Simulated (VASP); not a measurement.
# SrHfO3: Raman and infrared lines, part 3 of 5

Aim: the Raman spectrum of SrHfO3 from finite differences. The cell has space group Pm-3m. The start is a cell from a database of measured crystal structures.

VASP 6.6.1, plane waves and PAW; the level of theory is named at each step.

So far. Step 3 (Relaxation): The forces stay under 1e-4 eV/Å, and the volume now lies -2.7 % from that of the session's start. The relaxed cell has a = 4.077 Å (conventional setting).

## Step 4: Modes at the zone centre (continued)

Level of this step: LDA; plane waves and PAW (Hf_sv_GW, Sr_sv, O) (VASP).

OUTCAR, selected parts (step 4):

```text
  LATTYP: Found a simple cubic cell.
 ALAT       =     4.0770634750

The static configuration has the point symmetry O_h .

 Found     20 irreducible k-points:

   dimension x,y,z NGX =    30 NGY =   30 NGZ =   30
   dimension x,y,z NGXF=    60 NGYF=   60 NGZF=   60

   ENCUT  =  520.0 eV  38.22 Ry    6.18 a.u.   7.58  7.58  7.58*2*pi/ulx,y,z

   NELECT =      40.0000    total number of electrons

  Total       -0.0019495     -0.0019495     -0.0019495     -0.0000000     -0.0000000      0.0000000
  in kB       -0.0460873     -0.0460873     -0.0460873     -0.0000000     -0.0000000      0.0000000
  external PRESSURE =      -0.0460873 kB  Pullay stress =       0.0000000 kB

  energy-cutoff  :      520.00
  volume of cell :       67.77
      direct lattice vectors                 reciprocal lattice vectors
     4.077063475  0.000000000  0.000000000     0.245274572  0.000000000  0.000000000
     0.000000000  4.077063475  0.000000000     0.000000000  0.245274572  0.000000000
     0.000000000  0.000000000  4.077063475     0.000000000  0.000000000  0.245274572

 POSITION                                       TOTAL-FORCE (eV/Angst)
 -----------------------------------------------------------------------------------
      0.00000      0.00000      0.00000         0.000000      0.000000      0.000000
      2.03853      2.03853      2.03853         0.000000      0.000000      0.000000
      2.03853      0.00000      0.00000         0.000000      0.000000      0.000000
      0.00000      2.03853      0.00000         0.000000      0.000000      0.000000
      0.00000      0.00000      2.03853         0.000000      0.000000      0.000000
 -----------------------------------------------------------------------------------
    total drift:                                0.000000     -0.000000      0.000000

 MACROSCOPIC STATIC DIELECTRIC TENSOR (including local field effects in DFT)
 ------------------------------------------------------
           4.459132     0.000000     0.000000
           0.000000     4.459132    -0.000000
          -0.000000    -0.000000     4.459132
 ------------------------------------------------------

 PIEZOELECTRIC TENSOR (including local field effects)  for field in x, y, z        (C/m^2)
          XX          YY          ZZ          XY          YZ          ZX
  --------------------------------------------------------------------------------
  x     0.00000     0.00000     0.00000     0.00000     0.00000     0.00000
  y     0.00000     0.00000     0.00000     0.00000     0.00000     0.00000
  z     0.00000     0.00000     0.00000     0.00000     0.00000     0.00000

 BORN EFFECTIVE CHARGES (including local field effects) (in |e|, cummulative output)
 ---------------------------------------------------------------------------------
 ion    1
    1     5.81887     0.00000    -0.00000
    2     0.00000     5.81887     0.00000
    3     0.00000     0.00000     5.81887
 ion    2
    1     2.57897    -0.00000     0.00000
    2     0.00000     2.57897     0.00000
    3     0.00000     0.00000     2.57897
 ion    3
    1    -4.64022    -0.00000    -0.00000
    2     0.00000    -1.87881    -0.00000
    3    -0.00000     0.00000    -1.87881
 ion    4
    1    -1.87881    -0.00000    -0.00000
    2    -0.00000    -4.64022    -0.00000
    3    -0.00000    -0.00000    -1.87881
 ion    5
    1    -1.87881    -0.00000     0.00000
    2     0.00000    -1.87881     0.00000
    3    -0.00000    -0.00000    -4.64022

 Eigenvectors and eigenvalues of the dynamical matrix
 ----------------------------------------------------

   1 f  =   18.720308 THz   117.623167 2PiTHz  624.442276 cm-1    77.420940 meV
             X         Y         Z           dx          dy          dz
      0.000000  0.000000  0.000000    -0.156127   -0.003551   -0.000000
      2.038532  2.038532  2.038532    -0.026325   -0.000599    0.000000
      2.038532  0.000000  0.000000     0.951984   -0.004198   -0.000000
      0.000000  2.038532  0.000000    -0.184581    0.021650    0.000000
      0.000000  0.000000  2.038532    -0.184581   -0.004198   -0.000000

   2 f  =   18.720308 THz   117.623167 2PiTHz  624.442276 cm-1    77.420940 meV
             X         Y         Z           dx          dy          dz
      0.000000  0.000000  0.000000    -0.003551    0.156127   -0.000000
      2.038532  2.038532  2.038532    -0.000599    0.026325    0.000000
      2.038532  0.000000  0.000000     0.021650    0.184581    0.000000
      0.000000  2.038532  0.000000    -0.004198   -0.951984   -0.000000
      0.000000  0.000000  2.038532    -0.004198    0.184581    0.000000

   3 f  =   18.720308 THz   117.623167 2PiTHz  624.442276 cm-1    77.420940 meV
             X         Y         Z           dx          dy          dz
      0.000000  0.000000  0.000000     0.000000   -0.000000   -0.156167
      2.038532  2.038532  2.038532     0.000000   -0.000000   -0.026331
      2.038532  0.000000  0.000000    -0.000000   -0.000000   -0.184629
      0.000000  2.038532  0.000000     0.000000    0.000000   -0.184629
      0.000000  0.000000  2.038532     0.000000   -0.000000    0.952231

   4 f  =    5.435863 THz    34.154534 2PiTHz  181.320872 cm-1    22.480913 meV
             X         Y         Z           dx          dy          dz
      0.000000  0.000000  0.000000     0.019501    0.001287    0.612519
[...]
0.000000  0.000000  0.000000     0.125438   -0.599849   -0.002733
      2.038532  2.038532  2.038532    -0.092164    0.440733    0.002008
      2.038532  0.000000  0.000000    -0.018084    0.445275    0.002029
      0.000000  2.038532  0.000000    -0.093114    0.086480    0.002029
      0.000000  0.000000  2.038532    -0.093114    0.445275    0.000394

   7 f  =    2.987278 THz    18.769620 2PiTHz   99.644861 cm-1    12.354383 meV
             X         Y         Z           dx          dy          dz
      0.000000  0.000000  0.000000    -0.000000    0.000000    0.000000
      2.038532  2.038532  2.038532     0.000000   -0.000000    0.000000
      2.038532  0.000000  0.000000    -0.000000   -0.187960   -0.467383
      0.000000  2.038532  0.000000     0.496210    0.000000    0.467383
      0.000000  0.000000  2.038532    -0.496210    0.187960    0.000000

   8 f  =    2.987278 THz    18.769620 2PiTHz   99.644861 cm-1    12.354383 meV
             X         Y         Z           dx          dy          dz
      0.000000  0.000000  0.000000     0.000000   -0.000000   -0.000000
      2.038532  2.038532  2.038532     0.000000   -0.000000    0.000000
      2.038532  0.000000  0.000000     0.000000    0.144453   -0.530347
      0.000000  2.038532  0.000000    -0.444820   -0.000000    0.530347
      0.000000  0.000000  2.038532     0.444820   -0.144453    0.000000

   9 f  =    2.987278 THz    18.769620 2PiTHz   99.644861 cm-1    12.354383 meV
             X         Y         Z           dx          dy          dz
      0.000000  0.000000  0.000000     0.000000   -0.000000    0.000000
      2.038532  2.038532  2.038532    -0.000000    0.000000   -0.000000
      2.038532  0.000000  0.000000     0.000000   -0.666186    0.016871
      0.000000  2.038532  0.000000    -0.236455   -0.000000   -0.016871
      0.000000  0.000000  2.038532     0.236455    0.666186    0.000000

  10 f/i=    0.006219 THz     0.039074 2PiTHz    0.207440 cm-1     0.025719 meV
             X         Y         Z           dx          dy          dz
      0.000000  0.000000  0.000000    -0.003083   -0.008513    0.754495
      2.038532  2.038532  2.038532    -0.002155   -0.005951    0.527415
      2.038532  0.000000  0.000000    -0.000922   -0.002542    0.225273
      0.000000  2.038532  0.000000    -0.000920   -0.002546    0.225273
      0.000000  0.000000  2.038532    -0.000920   -0.002542    0.225679

  11 f/i=    0.006219 THz     0.039074 2PiTHz    0.207440 cm-1     0.025719 meV
             X         Y         Z           dx          dy          dz
      0.000000  0.000000  0.000000     0.358397    0.663940    0.008955
      2.038532  2.038532  2.038532     0.250530    0.464114    0.006260
      2.038532  0.000000  0.000000     0.107201    0.198236    0.002674
      0.000000  2.038532  0.000000     0.107008    0.198593    0.002674
      0.000000  0.000000  2.038532     0.107008    0.198236    0.002679

  12 f/i=    0.006219 THz     0.039074 2PiTHz    0.207440 cm-1     0.025719 meV
             X         Y         Z           dx          dy          dz
      0.000000  0.000000  0.000000     0.663993   -0.358408   -0.001331
      2.038532  2.038532  2.038532     0.464151   -0.250538   -0.000930
      2.038532  0.000000  0.000000     0.198609   -0.107012   -0.000397
      0.000000  2.038532  0.000000     0.198252   -0.107204   -0.000397
      0.000000  0.000000  2.038532     0.198252   -0.107012   -0.000398

  13 f/i=    1.888645 THz    11.866709 2PiTHz   62.998431 cm-1     7.810806 meV
             X         Y         Z           dx          dy          dz
      0.000000  0.000000  0.000000    -0.155800    0.080203   -0.000046
      2.038532  2.038532  2.038532     0.640131   -0.329527    0.000190
      2.038532  0.000000  0.000000    -0.165174    0.208848   -0.000120
      0.000000  2.038532  0.000000    -0.405703    0.085029   -0.000120
      0.000000  0.000000  2.038532    -0.405703    0.208848   -0.000049

  14 f/i=    1.888645 THz    11.866709 2PiTHz   62.998431 cm-1     7.810806 meV
             X         Y         Z           dx          dy          dz
      0.000000  0.000000  0.000000     0.077073    0.149748    0.048389
      2.038532  2.038532  2.038532    -0.316668   -0.615265   -0.198815
      2.038532  0.000000  0.000000     0.081710    0.389943    0.126005
      0.000000  2.038532  0.000000     0.200698    0.158758    0.126005
      0.000000  0.000000  2.038532     0.200698    0.389943    0.051301

  15 f/i=    1.888645 THz    11.866709 2PiTHz   62.998431 cm-1     7.810806 meV
             X         Y         Z           dx          dy          dz
      0.000000  0.000000  0.000000     0.022187    0.043003   -0.168418
      2.038532  2.038532  2.038532    -0.091159   -0.176684    0.691975
      2.038532  0.000000  0.000000     0.023522    0.111979   -0.438560
      0.000000  2.038532  0.000000     0.057775    0.045590   -0.438560
      0.000000  0.000000  2.038532     0.057775    0.111979   -0.178552

 MACROSCOPIC STATIC DIELECTRIC TENSOR IONIC CONTRIBUTION
 ------------------------------------------------------
           4.860837     0.000000     0.000000
           0.000000     4.860837    -0.000000
           0.000000     0.000000     4.860837
 ------------------------------------------------------

 ELASTIC MODULI CONTR FROM IONIC RELAXATION (kBar)
 Direction    XX          YY          ZZ          XY          YZ          ZX
 --------------------------------------------------------------------------------
 XX           0.0000      0.0000      0.0000      0.0000      0.0000      0.0000
 YY           0.0000      0.0000      0.0000      0.0000      0.0000      0.0000
 ZZ           0.0000      0.0000      0.0000      0.0000      0.0000      0.0000
 XY           0.0000      0.0000      0.0000      0.0000      0.0000      0.0000
 YZ           0.0000      0.0000      0.0000      0.0000      0.0000      0.0000
 ZX           0.0000      0.0000      0.0000      0.0000      0.0000      0.0000
 --------------------------------------------------------------------------------

 PIEZOELECTRIC TENSOR IONIC CONTR  for field in x, y, z        (C/m^2)
          XX          YY          ZZ          XY          YZ          ZX
  --------------------------------------------------------------------------------
  x     0.00000     0.00000     0.00000     0.00000     0.00000     0.00000
  y     0.00000     0.00000     0.00000     0.00000     0.00000     0.00000
  z     0.00000     0.00000     0.00000     0.00000     0.00000     0.00000

[... 3 parts as in an earlier step ...]

[... 2 further parts left out ...]
```

The gap is read on the k-mesh alone, so it is an upper bound where the band edges lie off the mesh. Energies printed during the response cycles are not total energies of the cell. With imaginary modes the cell is no minimum, so the ionic parts of its dielectric, piezoelectric and elastic tensors have no meaning.

This step gave:

| Property | Result |
| --- | --- |
| pressure of the cell | -0.004609 GPa |
| largest force of the cell | 0 eV/Å |
| Fermi energy | 3.692 eV |
| gap on the k-mesh | 3.656 eV |
| least direct gap on the k-mesh | 3.847 eV |

Electronic dielectric tensor with local fields:

```
4.46 0.00 0.00
0.00 4.46 0.00
0.00 0.00 4.46
```

Ionic part of the static dielectric tensor:

```
4.86 0.00 0.00
0.00 4.86 0.00
0.00 0.00 4.86
```

Born effective charge (e), principal values of the symmetric part by kind of site:

```tsv
atom	atoms with these values	low	middle	high	mean
Hf1	1	5.82	5.82	5.82	5.82
Sr2	1	2.58	2.58	2.58	2.58
O3	3	-4.64	-1.88	-1.88	-2.80
```

In full for Sr2:

```
2.58 0.00 0.00
0.00 2.58 0.00
0.00 0.00 2.58
```

Infrared lines, with heights relative to the strongest:

```tsv
position (cm⁻¹)	lines merged	squared mode dipole, relative
100	3	0.0
181	3	45
624	3	100
```

Transverse limit, no LO-TO splitting. The modes at Γ (shares of kinetic energy by element, %) (negative means imaginary):

```tsv
mode	frequency (cm⁻¹)	symmetry	IR	Hf %	Sr %	O %
1	-63.0	T1u	0.59	3	52	45
2	-63.0	T1u	0.59	3	52	45
3	-63.0	T1u	0.59	3	52	45
4	-0.2	acoustic	2.4e-7	57	28	15
5	-0.2	acoustic	2.4e-7	57	28	15
6	-0.2	acoustic	2.4e-7	57	28	15
7	99.6	T2u	0	0	0	100
8	99.6	T2u	0	0	0	100
9	99.6	T2u	0	0	0	100
10	181.3	T1u	0.45	38	20	42
11	181.3	T1u	0.45	38	20	42
12	181.3	T1u	0.45	38	20	42
13	624.4	T1u	1.0	2	0	97
14	624.4	T1u	1.0	2	0	97
15	624.4	T1u	1.0	2	0	97
```

Displacements in mode 1 (-63.0 cm⁻¹), the largest set to 1:
```
Hf1  0.02  0.03 -0.11
Sr2 -0.09 -0.17  0.67
O3   0.05  0.26 -1.00
O4   0.13  0.10 -1.00
O5   0.13  0.26 -0.41
```

Displacements in mode 8 (99.6 cm⁻¹), the largest set to 1:
```
Hf1  0.00  0.00  0.00
Sr2  0.00  0.00  0.00
O3   0.00  0.27 -1.00
O4  -0.84  0.00  1.00
O5   0.84 -0.27  0.00
```

The mean electronic (clamped-ion) dielectric constant is 4.46. The three acoustic modes come out within 0.21 cm⁻¹ of zero, and 3 mode(s) are imaginary, so the cell isn't a minimum.

Measured cost of this study's runs, whether or not they are used above (VASP, LDA, SrHfO3, 5 atoms, k-mesh 6×6×6, cutoff 520 eV), all on 2 MPI ranks of AMD EPYC 9R45 (Zen 5), shared host:

| run | runs | wall time |
| --- | --- | --- |
| cell relaxation | 2 | 20 to 39 s each |
| DFPT phonons and dielectric response | 1 | 4.6 min |
| dielectric response | 2 | 9.3 to 9.4 min each |

[end of part 3 of 5]

[Lines on the potential files, build, host, timing and source positions are cut from VASP's logs without a mark.]

[Logs are printed without paths, hosts, clocks, repeated set-up lines and the standing remarks that a program may print on its own settings, such as how far it seeks lower states.]

[Hosts, paths, dates, database ids (printed as entryN), source tags and the programs' standing remarks are cut or masked in the printed files.]
